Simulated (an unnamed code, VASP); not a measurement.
**Sc: VASP beside the unnamed code**

One calculation is typed for both programs; each brings its own data sets. How far apart do they land? The cell is taken from a series of runs on this material, whose earlier steps may have relaxed, scaled, displaced or heated it; both programs get it as it stands.

Main program and level: unnamed code; plane waves, with VASP 6.6.1 beside it; LDA.

## (1) The starting structure

It takes space group P6_3/mmc (No. 194, hexagonal). The conventional cell has a = 3.259 Å, b = 3.259 Å, c = 4.783 Å, α = 90.00°, β = 90.00°, γ = 120.00°. Nearest to Sc lie 12 Sc at 3.04 to 3.26 Å.

Coordinates:

```xyz
2
Lattice="3.2591 0.0000 0.0000 -1.6296 2.8225 0.0000 0.0000 0.0000 4.7830" Properties=species:S:1:pos:R:3 pbc="T T T"
Sc    0.0000    1.8817    1.1957
Sc    1.6296    0.9408    3.5872
```

## (2) VASP: zone-centre phonons, LDA

Second derivatives magnify differences that forces hide, and they need a tight electronic threshold.

Lines of VASP's logs that name or quote its potential files are left out.

The input, INCAR:

```
SYSTEM = Sc
PREC = Accurate
ENCUT = 500
EDIFF = 1E-08
NELM = 120
ISMEAR = 1
SIGMA = 0.2
LREAL = .FALSE.
ALGO = Normal
GGA = PW92
NBANDS = 17
LASPH = .TRUE.
LORBIT = 11
LWAVE = .FALSE.
LCHARG = .FALSE.
ISIF = 2
IBRION = 8
GGA_COMPAT = .FALSE.
KPAR = 2
```

The input, POSCAR:

```
Sc
1.0
    3.2591329805      0.0000000000      0.0000000000
   -1.6295664903      2.8224919554      0.0000000000
    0.0000000000      0.0000000000      4.7829555896
Sc
2
Direct
    0.3333332494      0.6666665828      0.2500000000
    0.6666665828      0.3333332494      0.7500000000
```

The input, KPOINTS:

```
Automatic mesh
0
Gamma
15 15 8
0 0 0
```

Potentials, in the order of the species: Sc_sv (LDA family, release 64).

Started as:

```bash
$ mpirun -np 2 vasp_std
```

Numbers of over 12 decimals in the logs are rounded to 6 here.

Log:

```text
[banner, memory and clock lines left out]
running    2 mpi-ranks, on    1 nodes
 distrk:  each k-point on    1 cores,    2 groups
 distr:  one band on    1 cores,    1 groups

 POSCAR found type information on POSCAR Sc
 POSCAR found :  1 types and       2 ions
|                                                                             |
|               ----> ADVICE to this user running VASP <----                  |
|                                                                             |
|     You enforced a specific xc type in the INCAR file but a different       |
|     [... a line on the potential file left out ...]
|     I HOPE YOU KNOW WHAT YOU ARE DOING!                                     |
|                                                                             |

 LDA part: xc-table for (Slater(with rela. corr.)+PW92), standard interpolation
 POSCAR, INCAR and KPOINTS ok, starting setup
 FFT: planning ... GRIDC
 FFT: planning ... GRID_SOFT
 FFT: planning ... GRID
 WAVECAR not read
 entering main loop
       N       E                     dE             d eps       ncg     rms          rms(c)
DAV:   1     0.356024583124E+03    0.35602E+03   -0.10804E+04  4630   0.141E+03
DAV:   2     0.555818820466E+01   -0.35047E+03   -0.34355E+03  6054   0.585E+02
DAV:   3    -0.143265242530E+02   -0.19885E+02   -0.19026E+02  7735   0.174E+02
DAV:   4    -0.146340018573E+02   -0.30748E+00   -0.28397E+00  6604   0.201E+01
DAV:   5    -0.146383420401E+02   -0.43402E-02   -0.43374E-02  7812   0.256E+00    0.856E+00
DAV:   6    -0.135687118086E+02    0.10696E+01   -0.23795E+00  6043   0.192E+01    0.262E+00
DAV:   7    -0.134151786266E+02    0.15353E+00   -0.57791E-01  6276   0.859E+00    0.718E-01
DAV:   8    -0.134018839732E+02    0.13295E-01   -0.23390E-02  7315   0.219E+00    0.200E-01
DAV:   9    -0.134012401058E+02    0.64387E-03   -0.39294E-03  6510   0.727E-01    0.192E-02
DAV:  10    -0.134012600587E+02   -0.19953E-04   -0.58285E-05  7411   0.116E-01    0.296E-03
DAV:  11    -0.134012603883E+02   -0.32960E-06   -0.77330E-07  7005   0.984E-03    0.818E-04
DAV:  12    -0.134012603931E+02   -0.47639E-08   -0.37860E-08  5916   0.331E-03
   1 F= -.13401260E+02 E0= -.13401182E+02  d E =-.234849E-03
 Linear response reoptimize wavefunctions to high precision
DAV:   1    -0.134012603904E+02    0.26721E-08   -0.64594E-09  5924   0.116E-03
DAV:   2    -0.134012603904E+02    0.95497E-11   -0.24664E-10  3975   0.235E-04
 Linear response DOF=           2
 Linear response progress:
  Degree of freedom:   1/  2
       N       E                     dE             d eps       ncg     rms          rms(c)
RMM:   1    -0.723714198212E+00   -0.72371E+00   -0.10061E+02 19348   0.294E+02
RMM:   2    -0.723869309350E+00   -0.15511E-03   -0.20069E-01 31231   0.544E+00    0.106E-01
RMM:   3    -0.725062634464E+00   -0.11933E-02   -0.80902E-03 33030   0.103E+00    0.403E-02
RMM:   4    -0.724206174950E+00    0.85646E-03   -0.12181E-03 40133   0.291E-01    0.191E-02
RMM:   5    -0.724008333858E+00    0.19784E-03   -0.12018E-04 41146   0.960E-02    0.787E-03
RMM:   6    -0.724028783143E+00   -0.20449E-04   -0.16607E-05 38405   0.361E-02    0.524E-03
RMM:   7    -0.724060324199E+00   -0.31541E-04   -0.74620E-06 39361   0.197E-02    0.302E-03
RMM:   8    -0.724154463621E+00   -0.94139E-04   -0.83661E-06 39599   0.120E-02    0.637E-04
RMM:   9    -0.724138168349E+00    0.16295E-04   -0.10143E-05 39603   0.992E-03    0.101E-04
RMM:  10    -0.724137705003E+00    0.46335E-06   -0.90649E-06 38431   0.966E-03    0.524E-05
RMM:  11    -0.724137891951E+00   -0.18695E-06   -0.70764E-06 39396   0.928E-03    0.275E-05
RMM:  12    -0.724138349227E+00   -0.45728E-06   -0.54102E-06 39935   0.923E-03    0.270E-05
RMM:  13    -0.724138472759E+00   -0.12353E-06   -0.40172E-06 40776   0.909E-03    0.921E-06
RMM:  14    -0.724138606075E+00   -0.13332E-06   -0.28517E-06 41478   0.912E-03    0.999E-06
[...]
RMM:  18    -0.724138674364E+00   -0.20184E-07   -0.11030E-06 44687   0.911E-03    0.986E-07
RMM:  19    -0.724138670771E+00    0.35933E-08   -0.97040E-07 45318   0.910E-03    0.110E-06
RMM:  20    -0.724138670498E+00    0.27284E-09   -0.85491E-07 45937   0.913E-03    0.183E-06
RMM:  21    -0.724138664308E+00    0.61902E-08   -0.80297E-07 46406   0.912E-03    0.287E-06
RMM:  22    -0.724138661682E+00    0.26256E-08   -0.74429E-07 47031   0.914E-03    0.344E-06
RMM:  23    -0.724138662279E+00   -0.59683E-09   -0.71871E-07 47391   0.913E-03    0.355E-06
RMM:  24    -0.724138660361E+00    0.19178E-08   -0.71570E-07 47912   0.914E-03    0.374E-06
RMM:  25    -0.724138661005E+00   -0.64388E-09   -0.62511E-07 48308   0.914E-03    0.379E-06
 first order change of Fermi-energy   0.17637E-04
 force on displaced ion       1 direction 1 :  -1.861  -0.001   0.000
 Linear response progress:
  Degree of freedom:   2/  2
       N       E                     dE             d eps       ncg     rms          rms(c)
RMM:   1    -0.782568151205E+00   -0.78257E+00   -0.10148E+02  6614   0.297E+02
RMM:   2    -0.784278637519E+00   -0.17105E-02   -0.21475E-01 10640   0.546E+00    0.127E-01
RMM:   3    -0.786280525727E+00   -0.20019E-02   -0.76187E-03 10964   0.996E-01    0.462E-02
RMM:   4    -0.785333132975E+00    0.94739E-03   -0.12709E-03 13287   0.291E-01    0.159E-02
RMM:   5    -0.785118185443E+00    0.21495E-03   -0.12768E-04 14169   0.789E-02    0.835E-03
RMM:   6    -0.785084313271E+00    0.33872E-04   -0.26038E-05 12576   0.344E-02    0.500E-03
RMM:   7    -0.785077877031E+00    0.64362E-05   -0.15743E-05 13472   0.196E-02    0.250E-03
RMM:   8    -0.785104462412E+00   -0.26585E-04   -0.10010E-05 13117   0.144E-02    0.649E-04
RMM:   9    -0.785114604360E+00   -0.10142E-04   -0.72717E-06 13298   0.104E-02    0.231E-04
RMM:  10    -0.785119317164E+00   -0.47128E-05   -0.47828E-06 13004   0.998E-03    0.972E-05
RMM:  11    -0.785122157428E+00   -0.28403E-05   -0.31025E-06 13302   0.980E-03    0.409E-05
RMM:  12    -0.785121889417E+00    0.26801E-06   -0.28018E-06 13527   0.987E-03    0.979E-06
RMM:  13    -0.785121776438E+00    0.11298E-06   -0.17751E-06 13875   0.988E-03    0.781E-06
RMM:  14    -0.785121923434E+00   -0.14700E-06   -0.18374E-06 14086   0.992E-03    0.578E-06
[...]
RMM:  21    -0.785121818932E+00    0.16217E-08   -0.13473E-06 15687   0.100E-02    0.148E-06
RMM:  22    -0.785121808790E+00    0.10142E-07   -0.11869E-06 15826   0.100E-02    0.157E-06
RMM:  23    -0.785121820858E+00   -0.12068E-07   -0.14346E-06 16042   0.100E-02    0.183E-06
RMM:  24    -0.785121807814E+00    0.13045E-07   -0.13375E-06 16109   0.100E-02    0.179E-06
RMM:  25    -0.785121800646E+00    0.71674E-08   -0.12032E-06 16356   0.100E-02    0.226E-06
RMM:  26    -0.785121816508E+00   -0.15862E-07   -0.13388E-06 16419   0.100E-02    0.221E-06
RMM:  27    -0.785121797934E+00    0.18574E-07   -0.12505E-06 16599   0.100E-02    0.246E-06
RMM:  28    -0.785121801274E+00   -0.33393E-08   -0.13779E-06 16671   0.100E-02    0.253E-06
 first order change of Fermi-energy   0.10200E-03
 force on displaced ion       1 direction 3 :   0.000   0.000  -6.245
 Linear response finished
```

OUTCAR, selected parts (step 2):

```text
ion  position               nearest neighbor table
   1  0.333  0.667  0.250-   2 3.04   2 3.04   2 3.04   2 3.04   2 3.04   2 3.04
   2  0.667  0.333  0.750-   1 3.04   1 3.04   1 3.04   1 3.04   1 3.04   1 3.04

  LATTYP: Found a hexagonal cell.
 ALAT       =     3.2591329805
 C/A-ratio  =     1.4675545976

 Subroutine GETGRP returns: Found 24 space group operations
 (whereof 12 operations were pure point group operations)

The static configuration has the point symmetry D_3d.
 The point group associated with its full space group is D_6h.

 Found    135 irreducible k-points:

   k-points           NKPTS =    135   k-points in BZ     NKDIM =    135   number of bands    NBANDS=     17

   dimension x,y,z NGX =    24 NGY =   24 NGZ =   36
   dimension x,y,z NGXF=    48 NGYF=   48 NGZF=   72

   ENCUT  =  500.0 eV  36.75 Ry    6.06 a.u.   5.94  5.94  8.72*2*pi/ulx,y,z

   NELECT =      22.0000    total number of electrons

 k-points in reciprocal lattice and weights: Automatic mesh
   0.00000000  0.00000000  0.00000000       0.001
   0.06666667  0.00000000  0.00000000       0.003
   0.13333333  0.00000000  0.00000000       0.003
   0.20000000  0.00000000  0.00000000       0.003
   0.26666667  0.00000000  0.00000000       0.003
   0.33333333  0.00000000  0.00000000       0.003
   0.40000000  0.00000000  0.00000000       0.003
   0.46666667  0.00000000  0.00000000       0.003
   0.06666667  0.06666667  0.00000000       0.003
[...]
0.33333333  0.26666667  0.50000000       0.007
   0.33333333  0.33333333  0.50000000       0.001

 average (electrostatic) potential at core
       1 -46.2170       2 -46.2170

  Total        0.0189966      0.0189966      1.1501739     -0.0000000      0.0000000     -0.0000000
  in kB        0.6917589      0.6917589     41.8834976     -0.0000000      0.0000000     -0.0000000
  external PRESSURE =      14.4223385 kB  Pullay stress =       0.0000000 kB

  energy-cutoff  :      500.00
  volume of cell :       44.00
      direct lattice vectors                 reciprocal lattice vectors
     3.259132980  0.000000000  0.000000000     0.306830070  0.177148423  0.000000000
    -1.629566490  2.822491955  0.000000000     0.000000000  0.354296847  0.000000000
     0.000000000  0.000000000  4.782955590     0.000000000  0.000000000  0.209075744

 POSITION                                       TOTAL-FORCE (eV/Angst)
 -----------------------------------------------------------------------------------
     -0.00000      1.88166      1.19574        -0.000000      0.000000      0.000000
      1.62957      0.94083      3.58722         0.000000     -0.000000     -0.000000
 -----------------------------------------------------------------------------------
    total drift:                                0.000299      0.000518      0.000000

 Eigenvectors and eigenvalues of the dynamical matrix
 ----------------------------------------------------

   1 f  =    8.240109 THz    51.774134 2PiTHz  274.860462 cm-1    34.078339 meV
             X         Y         Z           dx          dy          dz
     -0.000000  1.881661  1.195739     0.000000    0.000000    0.707107
      1.629566  0.940830  3.587217     0.000000    0.000000   -0.707107

   2 f  =    4.497720 THz    28.260011 2PiTHz  150.027804 cm-1    18.601069 meV
             X         Y         Z           dx          dy          dz
     -0.000000  1.881661  1.195739    -0.600589    0.373220    0.000000
      1.629566  0.940830  3.587217     0.600589   -0.373220    0.000000

   3 f  =    4.497720 THz    28.260011 2PiTHz  150.027804 cm-1    18.601069 meV
             X         Y         Z           dx          dy          dz
     -0.000000  1.881661  1.195739    -0.373220   -0.600589   -0.000000
      1.629566  0.940830  3.587217     0.373220    0.600589   -0.000000

   4 f/i=    0.000000 THz     0.000000 2PiTHz    0.000001 cm-1     0.000000 meV
             X         Y         Z           dx          dy          dz
     -0.000000  1.881661  1.195739     0.705178   -0.051214    0.010059
      1.629566  0.940830  3.587217     0.705178   -0.051214    0.010059

   5 f/i=    0.000000 THz     0.000000 2PiTHz    0.000002 cm-1     0.000000 meV
             X         Y         Z           dx          dy          dz
     -0.000000  1.881661  1.195739     0.052154    0.686276   -0.162187
      1.629566  0.940830  3.587217     0.052154    0.686276   -0.162187

   6 f/i=    0.000000 THz     0.000001 2PiTHz    0.000003 cm-1     0.000000 meV
             X         Y         Z           dx          dy          dz
     -0.000000  1.881661  1.195739     0.001984    0.162486    0.688182
      1.629566  0.940830  3.587217     0.001984    0.162486    0.688182

 ELASTIC MODULI CONTR FROM IONIC RELAXATION (kBar)
 Direction    XX          YY          ZZ          XY          YZ          ZX
 --------------------------------------------------------------------------------
 XX        -109.0552    109.0552      0.0000      0.0000     -0.0000      0.0000
 YY         109.0552   -109.0552     -0.0000      0.0000      0.0000     -0.0000
 ZZ           0.0000     -0.0000     -0.0000     -0.0000      0.0000     -0.0000
 XY           0.0000      0.0000     -0.0000   -109.0552      0.0000     -0.0000
 YZ          -0.0000      0.0000      0.0000      0.0000     -0.0000      0.0000
 ZX           0.0000     -0.0000     -0.0000     -0.0000      0.0000     -0.0000
 --------------------------------------------------------------------------------
```

(Part 1 of 2 ends here.)

[Lines on the potential files, build, host, timing and source positions are cut from VASP's logs without a mark.]

[Logs are printed without paths, hosts, clocks, repeated set-up lines and the standing remarks that a program may print on its own settings, such as how far it seeks lower states.]

[Hosts, paths, dates, database ids (printed as entryN), source tags and the programs' standing remarks are cut or masked in the printed files.]

[VASP runs that did not converge can be left out without a line of their own.]
